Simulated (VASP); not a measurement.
# Lattice of Zr2Ni across functionals and dispersion corrections, part 2 of 3

How close do the usual functionals, with and without dispersion, come to the cell of Zr2Ni? The start is a cell from a database of measured crystal structures.

VASP 6.6.1, plane waves and PAW; the level of theory is named at each step.

So far. Step 2 (Relaxation with PBEsol): It ends with a largest force of 0.008 eV/Å and a pressure of 0.07 GPa. The volume lies -4.2 % from that of the database's start, which holds the thermal and zero-point expansion of its experiment. The conventional cell has a = 6.429 and c = 5.138 Å.

## Step 3: Relaxation with LDA

This step: LDA, spin-polarised from a ferromagnetic start; plane waves and PAW (Zr_sv, Ni) (VASP 6.6.1).

LDA, the lowest rung, knows the local density alone.

Input file INCAR:

```
SYSTEM = Zr2Ni
PREC = Accurate
ENCUT = 520
EDIFF = 1E-06
NELM = 100
ISMEAR = -1
SIGMA = 0.05
LREAL = .FALSE.
ALGO = Normal
GGA = CA
NBANDS = 47
ISPIN = 2
MAGMOM = 0 0 0 0 1 1
LASPH = .TRUE.
LMAXMIX = 4
LORBIT = 11
LWAVE = .FALSE.
LCHARG = .FALSE.
KPAR = 2
IBRION = 2
NSW = 60
ISIF = 3
EDIFFG = -0.01
```

Input file POSCAR:

```
Zr2Ni
1.0
   -3.2437500000      3.2437500000      2.6328000000
    3.2437500000     -3.2437500000      2.6328000000
    3.2437500000      3.2437500000     -2.6328000000
Zr Ni
4 2
Direct
    0.6641000000      0.1641000000      0.8282000000
    0.1641000000      0.3359000000      0.5000000000
    0.3359000000      0.8359000000      0.1718000000
    0.8359000000      0.6641000000      0.5000000000
    0.2500000000      0.2500000000      0.0000000000
    0.7500000000      0.7500000000      0.0000000000
```

Input file KPOINTS:

```
Automatic mesh
0
Gamma
7 7 7
0 0 0
```

PAW data sets: Zr_sv and Ni (PBE family, release 64).

Launch:

```sh
mpirun -np 2 vasp_std
```

What it wrote:

```text
[banner, memory and clock lines left out]
running    2 mpi-ranks, on    1 nodes
 distrk:  each k-point on    1 cores,    2 groups
 distr:  one band on    1 cores,    1 groups

 POSCAR found type information on POSCAR ZrNi
 POSCAR found :  2 types and       6 ions
 [... a notice as in an earlier step ...]

 LDA part: xc-table for (Slater(with rela. corr.)+CA(PZ))
 , standard interpolation
 POSCAR, INCAR and KPOINTS ok, starting setup
 FFT: planning ... GRIDC
 FFT: planning ... GRID_SOFT
 FFT: planning ... GRID
 WAVECAR not read
 entering main loop
       N       E                     dE             d eps       ncg     rms          rms(c)
DAV:   1     0.827027804330E+03    0.82703E+03   -0.31962E+04  7520   0.161E+03
DAV:   2     0.332542639460E+02   -0.79377E+03   -0.76541E+03  8036   0.468E+02
DAV:   3    -0.481304228379E+02   -0.81385E+02   -0.76348E+02 10424   0.145E+02
DAV:   4    -0.571567374654E+02   -0.90263E+01   -0.88733E+01 11684   0.393E+01
DAV:   5    -0.576303308593E+02   -0.47359E+00   -0.47319E+00 11788   0.839E+00    0.353E+01
DAV:   6    -0.738502622733E+02   -0.16220E+02   -0.13547E+02  8421   0.133E+02    0.425E+01
DAV:   7    -0.534023215482E+02    0.20448E+02   -0.45139E+01 10621   0.496E+01    0.112E+01
DAV:   8    -0.536980530867E+02   -0.29573E+00   -0.10808E+01 10893   0.304E+01    0.149E+01
DAV:   9    -0.526393972457E+02    0.10587E+01   -0.71642E+00 10906   0.256E+01    0.465E+00
DAV:  10    -0.525946000710E+02    0.44797E-01   -0.46572E-01 10596   0.401E+00    0.304E+00
DAV:  11    -0.525476942906E+02    0.46906E-01   -0.55617E-02 11545   0.208E+00    0.157E+00
DAV:  12    -0.525356206582E+02    0.12074E-01   -0.21195E-02 11125   0.123E+00    0.617E-01
DAV:  13    -0.525337567576E+02    0.18639E-02   -0.45173E-03 11719   0.549E-01    0.218E-01
DAV:  14    -0.525335506475E+02    0.20611E-03   -0.62467E-04 11566   0.192E-01    0.632E-02
DAV:  15    -0.525335245781E+02    0.26069E-04   -0.98904E-05 10833   0.701E-02    0.173E-02
DAV:  16    -0.525335253695E+02   -0.79137E-06   -0.13243E-05  8909   0.175E-02    0.995E-03
DAV:  17    -0.525335255979E+02   -0.22843E-06   -0.39860E-06  6618   0.216E-02
   1 F= -.52533526E+02 E0= -.52504570E+02  d E =-.525335E+02  mag=     0.0001
 curvature:   0.00 expect dE= 0.000E+00 dE for cont linesearch  0.000E+00
 trial: gam= 0.00000 g(F)=  0.513E-03 g(S)=  0.848E+00 ort = 0.000E+00 (trialstep = 0.100E+01)
 search vector abs. value=  0.848E+00
 bond charge predicted
       N       E                     dE             d eps       ncg     rms          rms(c)
DAV:   1    -0.756211223211E+02   -0.23088E+02   -0.38589E+02  9008   0.153E+02    0.702E+01
DAV:   2    -0.144189918800E+03   -0.68569E+02   -0.59059E+02  8178   0.309E+02    0.127E+02
DAV:   3    -0.749752324904E+02    0.69215E+02   -0.17729E+02  9152   0.973E+01    0.296E+01
DAV:   4    -0.525257058867E+02    0.22450E+02   -0.46979E+01 10723   0.504E+01    0.148E+01
DAV:   5    -0.521835115203E+02    0.34219E+00   -0.11683E+01 12447   0.216E+01    0.966E+00
DAV:   6    -0.529491760683E+02   -0.76566E+00   -0.44822E+00 10876   0.219E+01    0.101E+01
DAV:   7    -0.523810341004E+02    0.56814E+00   -0.14405E+00 10875   0.151E+01    0.344E+00
DAV:   8    -0.525061722718E+02   -0.12514E+00   -0.76289E-01 12564   0.478E+00    0.275E+00
DAV:   9    -0.524495151578E+02    0.56657E-01   -0.25595E-01 11311   0.495E+00    0.345E-01
DAV:  10    -0.524513711573E+02   -0.18560E-02   -0.11848E-02  9390   0.505E-01    0.352E-01
DAV:  11    -0.524512711552E+02    0.10000E-03   -0.59531E-04 10145   0.139E-01    0.305E-01
DAV:  12    -0.524504599523E+02    0.81120E-03   -0.11935E-03 11149   0.401E-01    0.740E-02
DAV:  13    -0.524504557248E+02    0.42275E-05   -0.16110E-04 10370   0.643E-02    0.389E-02
DAV:  14    -0.524504581058E+02   -0.23810E-05   -0.93288E-06  8734   0.137E-02    0.240E-02
DAV:  15    -0.524504555136E+02    0.25922E-05   -0.63756E-06  8079   0.307E-02    0.403E-03
DAV:  16    -0.524504555793E+02   -0.65720E-07   -0.62204E-07  4845   0.655E-03
   2 F= -.52450456E+02 E0= -.52425392E+02  d E =0.830700E-01  mag=     0.0000
[... from here on, the cycles between the ionic steps are left out ...]
   3 F= -.52737561E+02 E0= -.52710311E+02  d E =-.204036E+00  mag=    -0.0000
   4 F= -.52737654E+02 E0= -.52710432E+02  d E =-.204128E+00  mag=    -0.0000
   5 F= -.52737577E+02 E0= -.52710385E+02  d E =-.204051E+00  mag=    -0.0000
   6 F= -.52741446E+02 E0= -.52713929E+02  d E =-.386909E-02  mag=    -0.0000
   7 F= -.52745173E+02 E0= -.52717547E+02  d E =-.759617E-02  mag=     0.0000
   8 F= -.52745215E+02 E0= -.52717627E+02  d E =-.763827E-02  mag=    -0.0000
   9 F= -.52745160E+02 E0= -.52717425E+02  d E =0.549972E-04  mag=    -0.0000
  10 F= -.52745364E+02 E0= -.52717706E+02  d E =-.149016E-03  mag=     0.0000
 curvature:  -0.27 expect dE=-0.236E-04 dE for cont linesearch -0.119E-04
 ZBRENT: interpolating
 opt :   0.4684  next Energy=   -52.745374 (dE=-0.159E-03)
 bond charge predicted
       N       E                     dE             d eps       ncg     rms          rms(c)
DAV:   1    -0.527455431525E+02   -0.17981E-03   -0.37665E-03  8763   0.501E-01    0.160E-01
DAV:   2    -0.527465135147E+02   -0.97036E-03   -0.49040E-03  9768   0.791E-01    0.350E-01
DAV:   3    -0.527453672980E+02    0.11462E-02   -0.29848E-03 10286   0.631E-01    0.452E-02
DAV:   4    -0.527453567062E+02    0.10592E-04   -0.22020E-04  9643   0.741E-02    0.347E-02
DAV:   5    -0.527453555538E+02    0.11524E-05   -0.17981E-05 10086   0.313E-02    0.108E-02
DAV:   6    -0.527453563018E+02   -0.74803E-06   -0.37735E-06  7874   0.926E-03
  11 F= -.52745356E+02 E0= -.52717716E+02  d E =-.141296E-03  mag=    -0.0000
 curvature:  -0.23 expect dE=-0.582E-05 dE for cont linesearch -0.290E-08
 trial: gam= 0.05625 g(F)=  0.167E-04 g(S)=  0.813E-05 ort = 0.222E-05 (trialstep = 0.115E+01)
 search vector abs. value=  0.264E-04
 reached required accuracy - stopping structural energy minimisation
```

Run time: 17 min. Hardware: 2 MPI ranks of Intel Xeon 6975P-C (Granite Rapids), shared host; peak memory 0.79 GiB.

From OUTCAR (step 3):

```text
 Found     40 irreducible k-points:

   NELECT =      68.0000    total number of electrons

 E-fermi :   9.8673

 spin component 1
 k-point     1 :       0.0000    0.0000    0.0000
  band No.  band energies     occupation
    ...
     30       8.8426      1.00000
     31       8.9682      1.00000
     32       9.6940      0.96972
     33       9.6940      0.96972
     34       9.8587      0.54290
     35       9.9906      0.07830
     36      10.3005      0.00017
     37      10.3005      0.00017
     38      10.5980      0.00000
     39      11.7440      0.00000
    ...

 k-point     2 :       0.1429    0.0000   -0.0000
  band No.  band energies     occupation
    ...
     30       8.9174      1.00000
     31       8.9953      1.00000
     32       9.1776      1.00000
     33       9.4288      0.99984
     34       9.4433      0.99979
     35      10.1722      0.00225
     36      10.4666      0.00001
     37      10.5114      0.00000
     38      11.0965      0.00000
     39      11.5544      0.00000
    ...

 k-point     3 :       0.2857    0.0000   -0.0000
  band No.  band energies     occupation
    ...
     30       8.5293      1.00000
     31       9.0572      1.00000
     32       9.1106      1.00000
     33       9.2460      1.00000
     34       9.7332      0.93604
     35      10.3982      0.00002
     36      10.4027      0.00002
     37      10.6668      0.00000
     38      10.9910      0.00000
     39      11.3604      0.00000
    ...

 k-point     4 :       0.4286    0.0000   -0.0000
  band No.  band energies     occupation
    ...
     29       8.0662      1.00000
     30       8.3171      1.00000
     31       9.1377      1.00000
     32       9.2230      1.00000
     33       9.4316      0.99984
     34       9.9339      0.20883
     35      10.3091      0.00015
     36      10.5739      0.00000
     37      10.6819      0.00000
     38      10.7437      0.00000
    ...

  Total       -0.0210389     -0.0210389      0.0112288      0.0000000     -0.0000000      0.0000000
  in kB       -0.3266661     -0.3266661      0.1743473      0.0000000     -0.0000000      0.0000000
  external PRESSURE =      -0.1596616 kB  Pullay stress =       0.0000000 kB

  energy-cutoff  :      520.00
  volume of cell :      103.19
      direct lattice vectors                 reciprocal lattice vectors
    -3.189206885  3.189206885  2.536321564     0.000000000  0.156778791  0.197135887
     3.189206885 -3.189206885  2.536321564     0.156778791  0.000000000  0.197135887
     3.189206885  3.189206885 -2.536321564     0.156778791  0.156778791  0.000000000

 POSITION                                       TOTAL-FORCE (eV/Angst)
 -----------------------------------------------------------------------------------
      1.03769      4.22690     -0.00000        -0.006585     -0.006585      0.000000
      2.15152      1.03769      0.00000         0.006585     -0.006585      0.000000
      2.15152     -1.03769      2.53632         0.006585      0.006585     -0.000000
      1.03769      2.15152      2.53632        -0.006585      0.006585      0.000000
      0.00000      0.00000      1.26816        -0.000000     -0.000000      0.000000
      0.00000      0.00000      3.80448        -0.000000     -0.000000      0.000000
 -----------------------------------------------------------------------------------
    total drift:                                0.000000      0.000000      0.000000

  FREE ENERGIE OF THE ION-ELECTRON SYSTEM (eV)
  ---------------------------------------------------
  free  energy   TOTEN  =       -52.7453563018 eV

  energy  without entropy=      -52.6900761958  energy(sigma->0) =      -52.71771625

 total charge
# of ion       s       p       d       tot
------------------------------------------
    1        2.240   5.961   1.748   9.950
    2        2.240   5.961   1.748   9.950
    3        2.240   5.961   1.748   9.950
    4        2.240   5.961   1.748   9.950
    5        0.618   0.500   8.372   9.490
    6        0.618   0.500   8.372   9.490
--------------------------------------------------
tot         10.196  24.845  23.736  58.777

 magnetization (x)
# of ion       s       p       d       tot
------------------------------------------
    1       -0.000   0.000  -0.000  -0.000
    2       -0.000   0.000  -0.000  -0.000
    3       -0.000   0.000  -0.000  -0.000
    4       -0.000   0.000  -0.000  -0.000
    5       -0.000  -0.000  -0.000  -0.000
    6       -0.000  -0.000  -0.000  -0.000
--------------------------------------------------
tot         -0.000  -0.000  -0.000  -0.000

[... 9 parts as in an earlier step ...]

[... 6 further parts left out ...]
```

CONTCAR:

```
Zr2Ni
   1.00000000000000
    -3.1892068848226933    3.1892068848226933    2.5363215638565850
     3.1892068848226933   -3.1892068848226933    2.5363215638565850
     3.1892068848226933    3.1892068848226933   -2.5363215638565850
  Zr              Ni
     4     2
Direct
     0.6626876233470600    0.1626876233470600    0.8253752466941271
     0.1626876233470600    0.3373123766529400    0.5000000000000000
     0.3373123766529400    0.8373123766529400    0.1746247533058730
     0.8373123766529400    0.6626876233470600    0.5000000000000000
     0.2500000000000000    0.2500000000000000    0.0000000000000000
     0.7500000000000000    0.7500000000000000    0.0000000000000000
```

The PAW data sets were made with PBE, though LDA sets exist; this is a small mismatch.

The steps of the relaxation:

| step | energy less that of the first step (eV) | largest force (eV/Å) | pressure (GPa) | volume (Å³) |
| --- | --- | --- | --- | --- |
| 1 | 0.0000 | 0.0516 | -8.57 | 110.81 |
| 2 | 0.0831 | 0.3183 | 12.58 | 95.71 |
| 3 | -0.2040 | 0.0877 | -0.17 | 103.61 |
| 4 | -0.2041 | 0.0911 | -0.05 | 103.47 |
| 5 | -0.2041 | 0.0945 | 0.15 | 103.33 |
| 6 | -0.2079 | 0.0697 | 0.21 | 103.25 |
| 7 | -0.2116 | 0.0234 | 0.21 | 103.08 |
| 8 | -0.2117 | 0.0153 | 0.19 | 103.05 |
| 9 | -0.2116 | 0.0023 | -0.29 | 103.44 |
| 10 | -0.2118 | 0.0073 | -0.08 | 103.23 |
| 11 | -0.2118 | 0.0093 | -0.02 | 103.19 |

| conventional cell, symmetrised | before | after | change |
| --- | --- | --- | --- |
| a (Å) | 6.487 | 6.378 | -1.7 % |
| b (Å) | 6.487 | 6.378 | -1.7 % |
| c (Å) | 5.266 | 5.073 | -3.7 % |
| volume (Å³/atom) | 18.47 | 17.20 | -6.9 % |

The atoms that moved most (Å, as changes of fractional coordinates times the final cell):

| atom | dx | dy | dz | length |
| --- | --- | --- | --- | --- |
| Zr2 | 0.009 | -0.009 | 0.000 | 0.013 |
| Zr4 | -0.009 | 0.009 | 0.000 | 0.013 |
| Zr1 | -0.009 | -0.009 | 0.000 | 0.013 |
| Zr3 | 0.009 | 0.009 | 0.000 | 0.013 |

Final coordinates:

```
Zr Ni
1.0
    -3.18921    3.18921    2.53632
     3.18921   -3.18921    2.53632
     3.18921    3.18921   -2.53632
Zr Ni
4 2
Direct
  0.66269 0.16269 0.82538
  0.16269 0.33731 0.50000
  0.33731 0.83731 0.17462
  0.83731 0.66269 0.50000
  0.25000 0.25000 0.00000
  0.75000 0.75000 0.00000
```

This step gave:

```yaml
free_energy_toten: -52.7454 eV
energy_at_zero_smearing: -52.7177 eV
fermi_energy: 9.867 eV
pressure: -0.01597 GPa
scf_cycles_over_all_ionic_steps: 103
```

It ends at 17.20 Å³/atom, -6.9 % from the start, with -0.02 GPa left. The conventional cell has a = 6.378 and c = 5.073 Å.

## Step 4: Relaxation with PBE

This step: PBE, spin-polarised from a ferromagnetic start; plane waves and PAW (Zr_sv, Ni) (VASP 6.6.1).

PBE, the usual starting point, adds the gradient of the density.

Edit INCAR of step 3 so:

```diff
@@ -9,3 +9,3 @@
 ALGO = Normal
-GGA = CA
+GGA = PE
 NBANDS = 47
```

POSCAR is that of step 3.

KPOINTS is that of step 3.

Launch:

```sh
mpirun -np 2 vasp_std
```

What it wrote:

```text
[banner, memory and clock lines left out]
running    2 mpi-ranks, on    1 nodes
[...]
LDA part: xc-table for (Slater+PW92), standard interpolation
 POSCAR, INCAR and KPOINTS ok, starting setup
[...]
entering main loop
       N       E                     dE             d eps       ncg     rms          rms(c)
DAV:   1     0.834659763670E+03    0.83466E+03   -0.32040E+04  7520   0.161E+03
DAV:   2     0.391626715389E+02   -0.79550E+03   -0.76729E+03  8060   0.469E+02
DAV:   3    -0.417367920679E+02   -0.80899E+02   -0.75896E+02 10470   0.145E+02
DAV:   4    -0.506727768853E+02   -0.89360E+01   -0.87840E+01 11653   0.392E+01
[...]
DAV:  15    -0.470531696600E+02    0.15568E-04   -0.96684E-05 10602   0.492E-02    0.252E-02
DAV:  16    -0.470531671848E+02    0.24752E-05   -0.11719E-05  9310   0.248E-02    0.895E-03
DAV:  17    -0.470531672817E+02   -0.96997E-07   -0.36233E-06  6883   0.188E-02
   1 F= -.47053167E+02 E0= -.47024616E+02  d E =-.470532E+02  mag=     0.0001
[... from here on, the cycles between the ionic steps are left out ...]
   2 F= -.47053898E+02 E0= -.47025110E+02  d E =-.730942E-03  mag=     0.0000
   3 F= -.47054530E+02 E0= -.47025407E+02  d E =-.136293E-02  mag=    -0.0000
   4 F= -.47054558E+02 E0= -.47025367E+02  d E =-.139064E-02  mag=    -0.0000
   5 F= -.47054233E+02 E0= -.47024836E+02  d E =0.325377E-03  mag=     0.0000
   6 F= -.47054697E+02 E0= -.47025429E+02  d E =-.138580E-03  mag=    -0.0000
[...]
reached required accuracy - stopping structural energy minimisation
```

Run time: 13 min. Hardware: 2 MPI ranks; peak memory 0.97 GiB; 23 min of CPU time.

Parts of OUTCAR (step 4):

```text
  Total        0.0097708      0.0097708     -0.0228091      0.0000000     -0.0000000      0.0000000
  in kB        0.1413407      0.1413407     -0.3299491      0.0000000     -0.0000000      0.0000000
  external PRESSURE =      -0.0157559 kB  Pullay stress =       0.0000000 kB

 POSITION                                       TOTAL-FORCE (eV/Angst)
 -----------------------------------------------------------------------------------
      1.06085      4.31252     -0.00000         0.006019      0.006019     -0.000000
      2.19082      1.06085     -0.00000        -0.006019      0.006019      0.000000
      2.19082     -1.06085      2.61878        -0.006019     -0.006019      0.000000
      1.06085      2.19082      2.61878         0.006019     -0.006019     -0.000000
      0.00000      0.00000      1.30939         0.000000     -0.000000      0.000000
      0.00000      0.00000      3.92817         0.000000     -0.000000      0.000000
 -----------------------------------------------------------------------------------
    total drift:                                0.000000      0.000000     -0.000000

  FREE ENERGIE OF THE ION-ELECTRON SYSTEM (eV)
  ---------------------------------------------------
  free  energy   TOTEN  =       -47.0546965056 eV

  energy  without entropy=      -46.9961611163  energy(sigma->0) =      -47.02542881

 magnetization (x)
# of ion       s       p       d       tot
------------------------------------------
    1       -0.000   0.000   0.000   0.000
    2       -0.000   0.000   0.000   0.000
    3       -0.000   0.000   0.000   0.000
    4       -0.000   0.000   0.000   0.000
    5       -0.000  -0.000  -0.000  -0.000
    6       -0.000  -0.000  -0.000  -0.000
--------------------------------------------------
tot         -0.000   0.000   0.000  -0.000

[... 2 parts as in an earlier step ...]

[... 2 further parts left out ...]
[key lines of the parts left out:]
E-fermi :   9.2941
```

Step by step:

| step | energy less that of the first step (eV) | largest force (eV/Å) | pressure (GPa) | volume (Å³) |
| --- | --- | --- | --- | --- |
| 1 | 0.0000 | 0.0529 | -0.04 | 110.81 |
| 2 | -0.0007 | 0.0352 | 0.13 | 110.74 |
| 3 | -0.0014 | 0.0054 | 0.18 | 110.62 |
| 4 | -0.0014 | 0.0023 | 0.22 | 110.58 |
| 5 | -0.0011 | 0.0203 | -0.36 | 111.08 |
| 6 | -0.0015 | 0.0085 | 0.00 | 110.76 |

| conventional cell, symmetrised | before | after | change |
| --- | --- | --- | --- |
| a (Å) | 6.487 | 6.503 | +0.2 % |
| b (Å) | 6.487 | 6.503 | +0.2 % |
| c (Å) | 5.266 | 5.238 | -0.5 % |
| volume (Å³/atom) | 18.47 | 18.46 | -0.0 % |

The relaxed structure:

```xyz
6
Lattice="-3.2517 3.2517 2.6188 3.2517 -3.2517 2.6188 3.2517 3.2517 -2.6188" Properties=species:S:1:pos:R:3 pbc="T T T"
Zr    1.0609    4.3125    0.0000
Zr    2.1908    1.0609    0.0000
Zr    2.1908   -1.0609    2.6188
Zr    1.0609    2.1908    2.6188
Ni    0.0000    0.0000    1.3094
Ni    0.0000    0.0000    3.9282
```

It ends at 18.46 Å³/atom, under 0.05 % from the start, with 0.00 GPa left. The conventional cell has a = 6.503 and c = 5.238 Å.

[end of part 2 of 3]

[Lines on the potential files, build, host, timing and source positions are cut from VASP's logs without a mark.]

[Logs are printed without paths, hosts, clocks, repeated set-up lines and the standing remarks that a program may print on its own settings, such as how far it seeks lower states.]

[Hosts, paths, dates, database ids (printed as entryN), source tags and the programs' standing remarks are cut or masked in the printed files.]

[A measured line is paired with the nearest computed mode of its activity, which favours agreement.]

[In band tables of VASP the shares of atoms and orbitals are scaled to a sum of 1 inside the atoms' spheres.]
